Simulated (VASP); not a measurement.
# MoIr3 (P6_3/mmc) in VASP: a series of runs

MoIr3 is run at these levels: r2SCAN; tasks: single point.

All numbers are computed with VASP 6.6.1; they aren't measurements. Logs are shortened: lines on timing, memory, paths and dates and some standing lists are left out, and cuts for length are marked.

## (1) The cell of the first run

The structure is hexagonal, space group P6_3/mmc (No. 194). The conventional cell has a = 5.577 Å, b = 5.577 Å, c = 4.446 Å, α = 90.00°, β = 90.00°, γ = 120.00°. Within 3.6 Å of Mo (site symmetry -6m2) lie 12 Ir at 2.75 to 2.79 Å. Ir (site symmetry mm2) has 8 Ir at 2.74 to 2.80 Å and 4 Mo at 2.75 to 2.79 Å within 3.6 Å.

## (2) Single point, r2SCAN

Input file POSCAR:

```
MoIr3
1.0
    5.5765348793      0.0000000000      0.0000000000
   -2.7882674397      4.8294208706      0.0000000000
    0.0000000000      0.0000000000      4.4458637300
Mo Ir
2 6
Direct
    0.3333333333      0.6666666667      0.2500000000
    0.6666666667      0.3333333333      0.7500000000
    0.8338110644      0.6676221289      0.2500000000
    0.1661889356      0.8338110644      0.7500000000
    0.3323778711      0.1661889356      0.2500000000
    0.1661889356      0.3323778711      0.7500000000
    0.8338110644      0.1661889356      0.2500000000
    0.6676221289      0.8338110644      0.7500000000
```

Input file INCAR.step1:

```
SYSTEM = MoIr3
PREC = Accurate ; ENCUT = 520
ISMEAR = -1 ; SIGMA = 0.1
LREAL = .False. ; LASPH = .True.
NELM = 100 ; NBANDS = 51
GGA = PE ; ALGO = Normal
EDIFF = 1E-4 ; LWAVE = .True.
LCHARG = .False.
```

Input file INCAR.step2:

```
SYSTEM = MoIr3
PREC = Accurate ; ENCUT = 520
EDIFF = 1E-6 ; ISMEAR = -1
SIGMA = 0.1 ; LREAL = .False.
LASPH = .True. ; NELM = 100
ALGO = Normal ; ISIF = 2
LWAVE = .False. ; LCHARG = .False.
METAGGA = R2SCAN ; LMIXTAU = .True.
NBANDS = 51 ; ISTART = 1
```

Input file KPOINTS:

```
regular mesh
0
Gamma
  7 7 8
  0 0 0
```

Potentials or basis: VASP PAW PBE potentials, release 64 (Mo_sv, Ir).

Launch:

```bash
$ cat potpaw_PBE.64/Mo_sv/POTCAR potpaw_PBE.64/Ir/POTCAR > POTCAR
$ cp INCAR.step1 INCAR
$ mpirun -np 1 vasp_std > vasp.out
$ cp INCAR.step2 INCAR
$ mpirun -np 1 vasp_std > vasp.out
```

OUTCAR:

```text
SYSTEM = MoIr3
   PREC = Accurate
   ENCUT = 520
   EDIFF = 1E-6
   ISMEAR = -1
   LREAL = .False.
   LASPH = .True.
   NELM = 100
   ISIF = 2
   METAGGA = R2SCAN
   ISTART = 1

 ion  position               nearest neighbor table
   1  0.333  0.667  0.250-   4 2.75   4 2.75   8 2.75   8 2.75   6 2.75   6 2.75   3 2.79   3 2.79
                             7 2.79   7 2.79   5 2.79   5 2.79
   2  0.667  0.333  0.750-   7 2.75   7 2.75   5 2.75   5 2.75   3 2.75   3 2.75   6 2.79   6 2.79
                             4 2.79   4 2.79   8 2.79   8 2.79
   3  0.834  0.668  0.250-   8 2.74   8 2.74   4 2.74   4 2.74   2 2.75   2 2.75   5 2.78   7 2.78
                             1 2.79   1 2.79   5 2.80   7 2.80
   4  0.166  0.834  0.750-   3 2.74   3 2.74   5 2.74   5 2.74   1 2.75   1 2.75   8 2.78   6 2.78
                             2 2.79   2 2.79   8 2.80   6 2.80
   5  0.332  0.166  0.250-   6 2.74   6 2.74   4 2.74   4 2.74   2 2.75   2 2.75   7 2.78   3 2.78
                             1 2.79   1 2.79   7 2.80   3 2.80
   6  0.166  0.332  0.750-   5 2.74   5 2.74   7 2.74   7 2.74   1 2.75   1 2.75   8 2.78   4 2.78
                             2 2.79   2 2.79   8 2.80   4 2.80
   7  0.834  0.166  0.250-   6 2.74   6 2.74   8 2.74   8 2.74   2 2.75   2 2.75   5 2.78   3 2.78
                             1 2.79   1 2.79   5 2.80   3 2.80
   8  0.668  0.834  0.750-   3 2.74   3 2.74   7 2.74   7 2.74   1 2.75   1 2.75   4 2.78   6 2.78
                             2 2.79   2 2.79   4 2.80   6 2.80

  LATTYP: Found a hexagonal cell.
 ALAT       =     5.5765348793
 C/A-ratio  =     0.7972448530

  Lattice vectors:

 A1 = (   5.5765348793,   0.0000000000,   0.0000000000)
 A2 = (  -2.7882674397,   4.8294208706,   0.0000000000)
 A3 = (   0.0000000000,   0.0000000000,   4.4458637300)

Analysis of symmetry for initial positions (statically):
=====================================================================
 Subroutine PRICEL returns:
 Original cell was already a primitive cell.

 Routine SETGRP: Setting up the symmetry group for a
 hexagonal supercell.

 Subroutine GETGRP returns: Found 24 space group operations
 (whereof 12 operations were pure point group operations)
 out of a pool of 24 trial point group operations.

The static configuration has the point symmetry D_3d.
 The point group associated with its full space group is D_6h.

Analysis of symmetry for dynamics (positions and initial velocities):
=====================================================================
 Subroutine PRICEL returns:
 Original cell was already a primitive cell.

 Routine SETGRP: Setting up the symmetry group for a
 hexagonal supercell.

 Subroutine GETGRP returns: Found 24 space group operations
 (whereof 12 operations were pure point group operations)
 out of a pool of 24 trial point group operations.

The dynamic configuration has the point symmetry D_3d.
 The point group associated with its full space group is D_6h.

 Subroutine INISYM returns: Found 24 space group operations
 (whereof 12 operations are pure point group operations),
 and found     1 'primitive' translations

----------------------------------------------------------------------------------------

                                     Primitive cell

  volume of cell :     119.7335

  direct lattice vectors                    reciprocal lattice vectors
     5.576534879  0.000000000  0.000000000     0.179322827  0.103532083  0.000000000
    -2.788267440  4.829420871  0.000000000     0.000000000  0.207064165  0.000000000
     0.000000000  0.000000000  4.445863730     0.000000000  0.000000000  0.224928172

  length of vectors
     5.576534879  5.576534879  4.445863730     0.207064165  0.207064165  0.224928172

  position of ions in fractional coordinates (direct lattice)
     0.333333333  0.666666667  0.250000000
     0.666666667  0.333333333  0.750000000
     0.833811064  0.667622129  0.250000000
     0.166188936  0.833811064  0.750000000
     0.332377871  0.166188936  0.250000000
     0.166188936  0.332377871  0.750000000
     0.833811064  0.166188936  0.250000000
     0.667622129  0.833811064  0.750000000

  ion indices of the primitive-cell ions
   primitive index   ion index
                 1           1
                 2           2
                 3           3
                 4           4
                 5           5
                 6           6
                 7           7
                 8           8

----------------------------------------------------------------------------------------

 KPOINTS: regular mesh

Automatic generation of k-mesh.
 Grid dimensions read from file:
 generate k-points for:    7    7    8

 Generating k-lattice:

  Cartesian coordinates                     Fractional coordinates (reciprocal lattice)
     0.025617547  0.014790298  0.000000000     0.142857143  0.000000000  0.000000000
     0.000000000  0.029580595  0.000000000     0.000000000  0.142857143  0.000000000
     0.000000000  0.000000000  0.028116021     0.000000000  0.000000000  0.125000000

  Length of vectors
     0.029580595  0.029580595  0.028116021

  Shift w.r.t. Gamma in fractional coordinates (k-lattice)
     0.000000000  0.000000000  0.000000000

 Subroutine IBZKPT returns following result:
 ===========================================

 Found     40 irreducible k-points:

 Following reciprocal coordinates:
            Coordinates               Weight
  0.000000  0.000000  0.000000      1.000000
  0.142857  0.000000  0.000000      6.000000
  0.285714  0.000000  0.000000      6.000000
  0.428571  0.000000  0.000000      6.000000
  0.142857  0.142857  0.000000      6.000000
  0.285714  0.142857  0.000000     12.000000
[... 16 lines left out ...]
  0.428571  0.142857  0.250000     12.000000
  0.285714  0.285714  0.250000     12.000000
 [... further k-points ...]
   k-points           NKPTS =     40   k-points in BZ     NKDIM =     40   number of bands    NBANDS=     51
   number of dos      NEDOS =    301   number of ions     NIONS =      8
   total plane-waves  NPLWV =  63504
   dimension x,y,z NGX =    42 NGY =   42 NGZ =   36
   dimension x,y,z NGXF=    84 NGYF=   84 NGZF=   72
   ions per type =               2   6
   NGX,Y,Z   is equivalent  to a cutoff of  12.52, 12.52, 13.46 a.u.
   NGXF,Y,Z  is equivalent  to a cutoff of  25.04, 25.04, 26.92 a.u.
 SYSTEM =  MoIr3
   PREC   = accura    normal or accurate (medium, high low for compatibility)
   ISTART =      1    job   : 0-new  1-cont  2-samecut
   ICHARG =      0    charge: 1-file 2-atom 10-const
   ISPIN  =      1    spin polarized calculation?
   LNONCOLLINEAR =      F non collinear calculations
   LSORBIT =      F    spin-orbit coupling
   LASPH  =      T    aspherical Exc in radial PAW
   ENCUT  =  520.0 eV  38.22 Ry    6.18 a.u.  10.37 10.37  8.27*2*pi/ulx,y,z
   NELM   =    100;   NELMIN=  2; NELMDL=  0     # of ELM steps
   EDIFF  = 0.1E-05   stopping-criterion for ELM
   LREAL  =      F    real-space projection
   EDIFFG = 0.1E-04   stopping-criterion for IOM
   NSW    =      0    number of steps for IOM
   IBRION =     -1    ionic relax: 0-MD 1-quasi-New 2-CG
   NFREE  =      0    steps in history (QN), initial steepest desc. (CG)
   ISIF   =      2    stress and relaxation
   ISYM   =      2    0-nonsym 1-usesym 2-fastsym
   POTIM  = 0.5000    time-step for ionic-motion
   TEBEG  =    0.0;   TEEND  =   0.0 temperature during run
   PSTRESS=    0.0 pullay stress
   NELECT =      82.0000    total number of electrons
   NUPDOWN=      -1.0000    fix difference up-down
   EMIN   =  10.00;   EMAX   =-10.00  energy-range for DOS
   EFERMI =   0.00;   METHOD = LEGACY
   ISMEAR =    -1;   SIGMA  =   0.10  broadening in eV -4-tet -1-fermi 0-gaus
   EFERMI_NEDOS =   21; number of points for ismear=-14 and -15
   IALGO  =     38    algorithm
   IMIX   =      4    mixing-type and parameters
     AMIX     =   0.40;   BMIX     =  1.00
     AMIX_MAG =   1.60;   BMIX_MAG =  1.00
  volume/ion in A,a.u.               =      14.97       101.00
  Fermi-wavevector in a.u.,A,eV,Ry     =   1.443026  2.726924 28.331749  2.082325
  Thomas-Fermi vector in A             =   2.561480
   LORBIT       =      0    0 simple, 1 ext, 2 COOP (PROOUT), +10 PAW based schemes
   METAGGA = R2SCAN    functional components
   LHFCALC =     F    Hartree Fock is set to
   AEXX    =    0.0000 exact exchange contribution
   IVDW    =     0    specifies the selected vdW correction
   LEPSILON=     F    determine dielectric tensor
   LRPA    =     F    only Hartree local field effects (RPA)
 non-spin polarized calculation
  energy-cutoff  :      520.00
  volume of cell :      119.73
 maximum number of plane-waves:      3246
 NGX is ok and might be reduce to    42
   NGX = 21   NGY = 21   NGZ = 17

 number of electron      81.9999998 magnetization

 Free energy of the ion-electron system (eV)
  ---------------------------------------------------
  ext. energy  EPLUGINS =         0.00000000
  ---------------------------------------------------
  free energy    TOTEN  =      -369.20647177 eV

  energy without entropy =     -369.04368298  energy(sigma->0) =     -369.12507738

 E-fermi :  10.4054     XC(G=0): -14.9482

 val. band max:       10.3991620505   @ k =   0.4286   0.0000   0.2500
 cond. band min:      10.4081199885   @ k =   0.4286   0.1429   0.5000
 fundamental gap:      0.0089579380
 Fermi energy:        10.4054380679

 k-point     1 :       0.0000    0.0000    0.0000
  band No.  band energies     occupation
      1     -53.3304      2.00000
      2     -53.3276      2.00000
      3     -26.6742      2.00000
      4     -26.6742      2.00000
      5     -26.6686      2.00000
      6     -26.6557      2.00000
[... 43 lines left out ...]
     50      12.6471      0.00000
     51      13.9576      0.00000

 k-point     2 :       0.1429    0.0000    0.0000
  band No.  band energies     occupation
      1     -53.3301      2.00000
      2     -53.3276      2.00000
      3     -26.6762      2.00000
      4     -26.6756      2.00000
      5     -26.6679      2.00000
      6     -26.6588      2.00000
[... 1180 lines left out ...]
 k-point    24 :       0.2857    0.2857    0.2500
  band No.  band energies     occupation
      1     -53.3281      2.00000
      2     -53.3278      2.00000
      3     -26.6827      2.00000
      4     -26.6803      2.00000
      5     -26.6768      2.00000
      6     -26.6638      2.00000
[... 43 lines left out ...]
     50      12.0120      0.00000
     51      12.0620      0.00000

 [... further k-points ...]

------------------------ aborting loop because EDIFF is reached ----------------------------------------

  FORCE on cell =-STRESS in cart. coord.  units (eV):
  Direction    XX          YY          ZZ          XY          YZ          ZX
  --------------------------------------------------------------------------------------
  -------------------------------------------------------------------------------------
  Total       -8.4628824     -8.4628824     -8.7209429      0.0000000     -0.0000000      0.0000000
  in kB     -113.2434948   -113.2434948   -116.6966526      0.0000000     -0.0000000      0.0000000
  external PRESSURE =    -114.3945474 kB  Pullay stress =       0.0000000 kB

 VOLUME and BASIS-vectors are now :
 -----------------------------------------------------------------------------
  energy-cutoff  :      520.00
  volume of cell :      119.73
      direct lattice vectors                 reciprocal lattice vectors
     5.576534879  0.000000000  0.000000000     0.179322827  0.103532083  0.000000000
    -2.788267440  4.829420871  0.000000000     0.000000000  0.207064165  0.000000000
     0.000000000  0.000000000  4.445863730     0.000000000  0.000000000  0.224928172

 POSITION                                       TOTAL-FORCE (eV/Angst)
 -----------------------------------------------------------------------------------
     -0.00000      3.21961      1.11147         0.000000      0.000000      0.000000
      2.78827      1.60981      3.33440         0.000000     -0.000000      0.000000
      2.78827      3.22423      1.11147         0.000000     -0.029269     -0.000000
     -1.39813      4.02682      3.33440         0.025348     -0.014635     -0.000000
      1.39014      0.80260      1.11147         0.025348      0.014635      0.000000
      0.00000      1.60519      3.33440        -0.000000      0.029269      0.000000
      4.18640      0.80260      1.11147        -0.025348      0.014635      0.000000
      1.39813      4.02682      3.33440        -0.025348     -0.014635     -0.000000
 -----------------------------------------------------------------------------------
    total drift:                                0.000000     -0.000000      0.000000

  FREE ENERGIE OF THE ION-ELECTRON SYSTEM (eV)
  ---------------------------------------------------
  free  energy   TOTEN  =      -369.2064717739 eV

  energy  without entropy=     -369.0436829768  energy(sigma->0) =     -369.12507738
```

Run time: 7.3 min. Hardware: 1 thread of Intel Xeon 6975P-C (Granite Rapids), shared host; peak memory 0.37 GiB.

Results:

| Property | Result |
| --- | --- |
| Free energy | -369.2065 eV |
| Pressure | -11.4 GPa |
| Largest force | 0.029 eV/Å |
| Band gap on the k mesh | zero (bands 41 and 42 overlap by 1.32 eV) |

Forces on the atoms (eV/Å):
```
Mo   0.000  0.000  0.000
Mo   0.000  0.000  0.000
Ir   0.000 -0.029  0.000
Ir   0.025 -0.015  0.000
Ir   0.025  0.015  0.000
Ir   0.000  0.029  0.000
Ir  -0.025  0.015  0.000
Ir  -0.025 -0.015  0.000
```

Stress tensor (GPa, compression positive):
```
-11.32   0.00   0.00
  0.00 -11.32   0.00
  0.00   0.00 -11.67
```

Caveat: the cell stands under tension; the PAW data sets were made with another functional, which shifts forces and pressure a little; spin-orbit coupling is left out, which moves the levels of the heavy elements.

## (3) Single point, r2SCAN

This run uses another cell than the first one, of 15.25 Å³/atom.

Input file POSCAR:

```
MoIr3
1.0
    5.6120551673     -0.0000000029      0.0000000000
   -2.8060275812      4.8601823438      0.0000000000
    0.0000000000      0.0000000000      4.4741821000
Mo Ir
2 6
Direct
    0.3333333333      0.6666666667      0.2500000000
    0.6666666667      0.3333333333      0.7500000000
    0.8338027546      0.6676055092      0.2500000000
    0.1661972454      0.8338027546      0.7500000000
    0.3323944908      0.1661972454      0.2500000000
    0.1661972454      0.3323944908      0.7500000000
    0.8338027546      0.1661972454      0.2500000000
    0.6676055092      0.8338027546      0.7500000000
```

Input file INCAR.step1:

```
SYSTEM = MoIr3
ALGO     = Normal         ! electronic algorithm
EDIFF    = 1E-4           ! SCF threshold, eV
ENCUT    = 520            ! plane-wave cutoff, eV
GGA      = PE             ! functional
ISMEAR   = -1             ! smearing method
LASPH    = .True.         ! aspherical terms in the spheres
LCHARG   = .False.        ! write CHGCAR
LREAL    = .False.        ! projectors in reciprocal space
LWAVE    = .True.         ! write WAVECAR
NBANDS   = 51             ! bands
NELM     = 60             ! most SCF steps
PREC     = Accurate       ! precision mode
SIGMA    = 0.1            ! smearing width, eV
```

Input file INCAR.step2:

```
SYSTEM = MoIr3
ALGO     = Normal         ! electronic algorithm
EDIFF    = 1E-7           ! SCF threshold, eV
ENCUT    = 520            ! plane-wave cutoff, eV
ISIF     = 2              ! what is computed and relaxed
ISMEAR   = -1             ! smearing method
ISTART   = 1            
LASPH    = .True.         ! aspherical terms in the spheres
LCHARG   = .False.        ! write CHGCAR
LMIXTAU  = .True.       
LREAL    = .False.        ! projectors in reciprocal space
LWAVE    = .False.        ! write WAVECAR
METAGGA  = R2SCAN         ! meta-GGA
NBANDS   = 51             ! bands
NELM     = 60             ! most SCF steps
PREC     = Accurate       ! precision mode
SIGMA    = 0.1            ! smearing width, eV
```

Input file KPOINTS:

```
k-points
0
Gamma
  7 7 8
  0 0 0
```

Potentials or basis: VASP PAW PBE potentials, release 64 (Mo_sv, Ir).

Launch:

```bash
$ cat potpaw_PBE.64/Mo_sv/POTCAR potpaw_PBE.64/Ir/POTCAR > POTCAR
$ cp INCAR.step1 INCAR
$ mpirun -np 1 vasp_std > vasp.out
$ cp INCAR.step2 INCAR
$ mpirun -np 1 vasp_std > vasp.out
```

Run time: 8 min. Hardware: 1 thread of Intel Xeon 6975P-C (Granite Rapids), shared host; peak memory 0.38 GiB.

The run converged. Its results:

```
Free energy            : -369.0018 eV
Pressure               : -17.0 GPa
Largest force          : 0.019 eV/Å
Band gap on the k mesh : zero (bands 41 and 42 overlap by 1.27 eV)
```

Forces in eV/Å, atoms in the order of the input:
```
Mo   0.000  0.000  0.000
Mo   0.000  0.000  0.000
Ir   0.000 -0.019  0.000
Ir   0.017 -0.010  0.000
Ir   0.017  0.010  0.000
Ir   0.000  0.019  0.000
Ir  -0.017  0.010  0.000
Ir  -0.017 -0.010  0.000
```

Stress tensor (GPa, compression positive):
```
-16.79   0.00   0.00
  0.00 -16.79   0.00
  0.00   0.00 -17.43
```

Levels at points of the mesh, in eV from the Fermi level:
| k point | band 38 | band 39 | band 40 | band 41 | band 42 | band 43 | band 44 | band 45 |
| --- | --- | --- | --- | --- | --- | --- | --- | --- |
| (0.00, 0.00, 0.00) | -1.63 | -0.03 | 0.57 | 0.99 | 1.00 | 1.15 | 1.15 | 1.60 |
| (0.00, 0.00, 0.50) | -0.60 | 0.09 | 0.09 | 0.46 | 0.46 | 0.46 | 0.46 | 0.82 |

Caveat: the cell stands under tension; the PAW data sets were made with another functional, which shifts forces and pressure a little; spin-orbit coupling is left out, which moves the levels of the heavy elements.
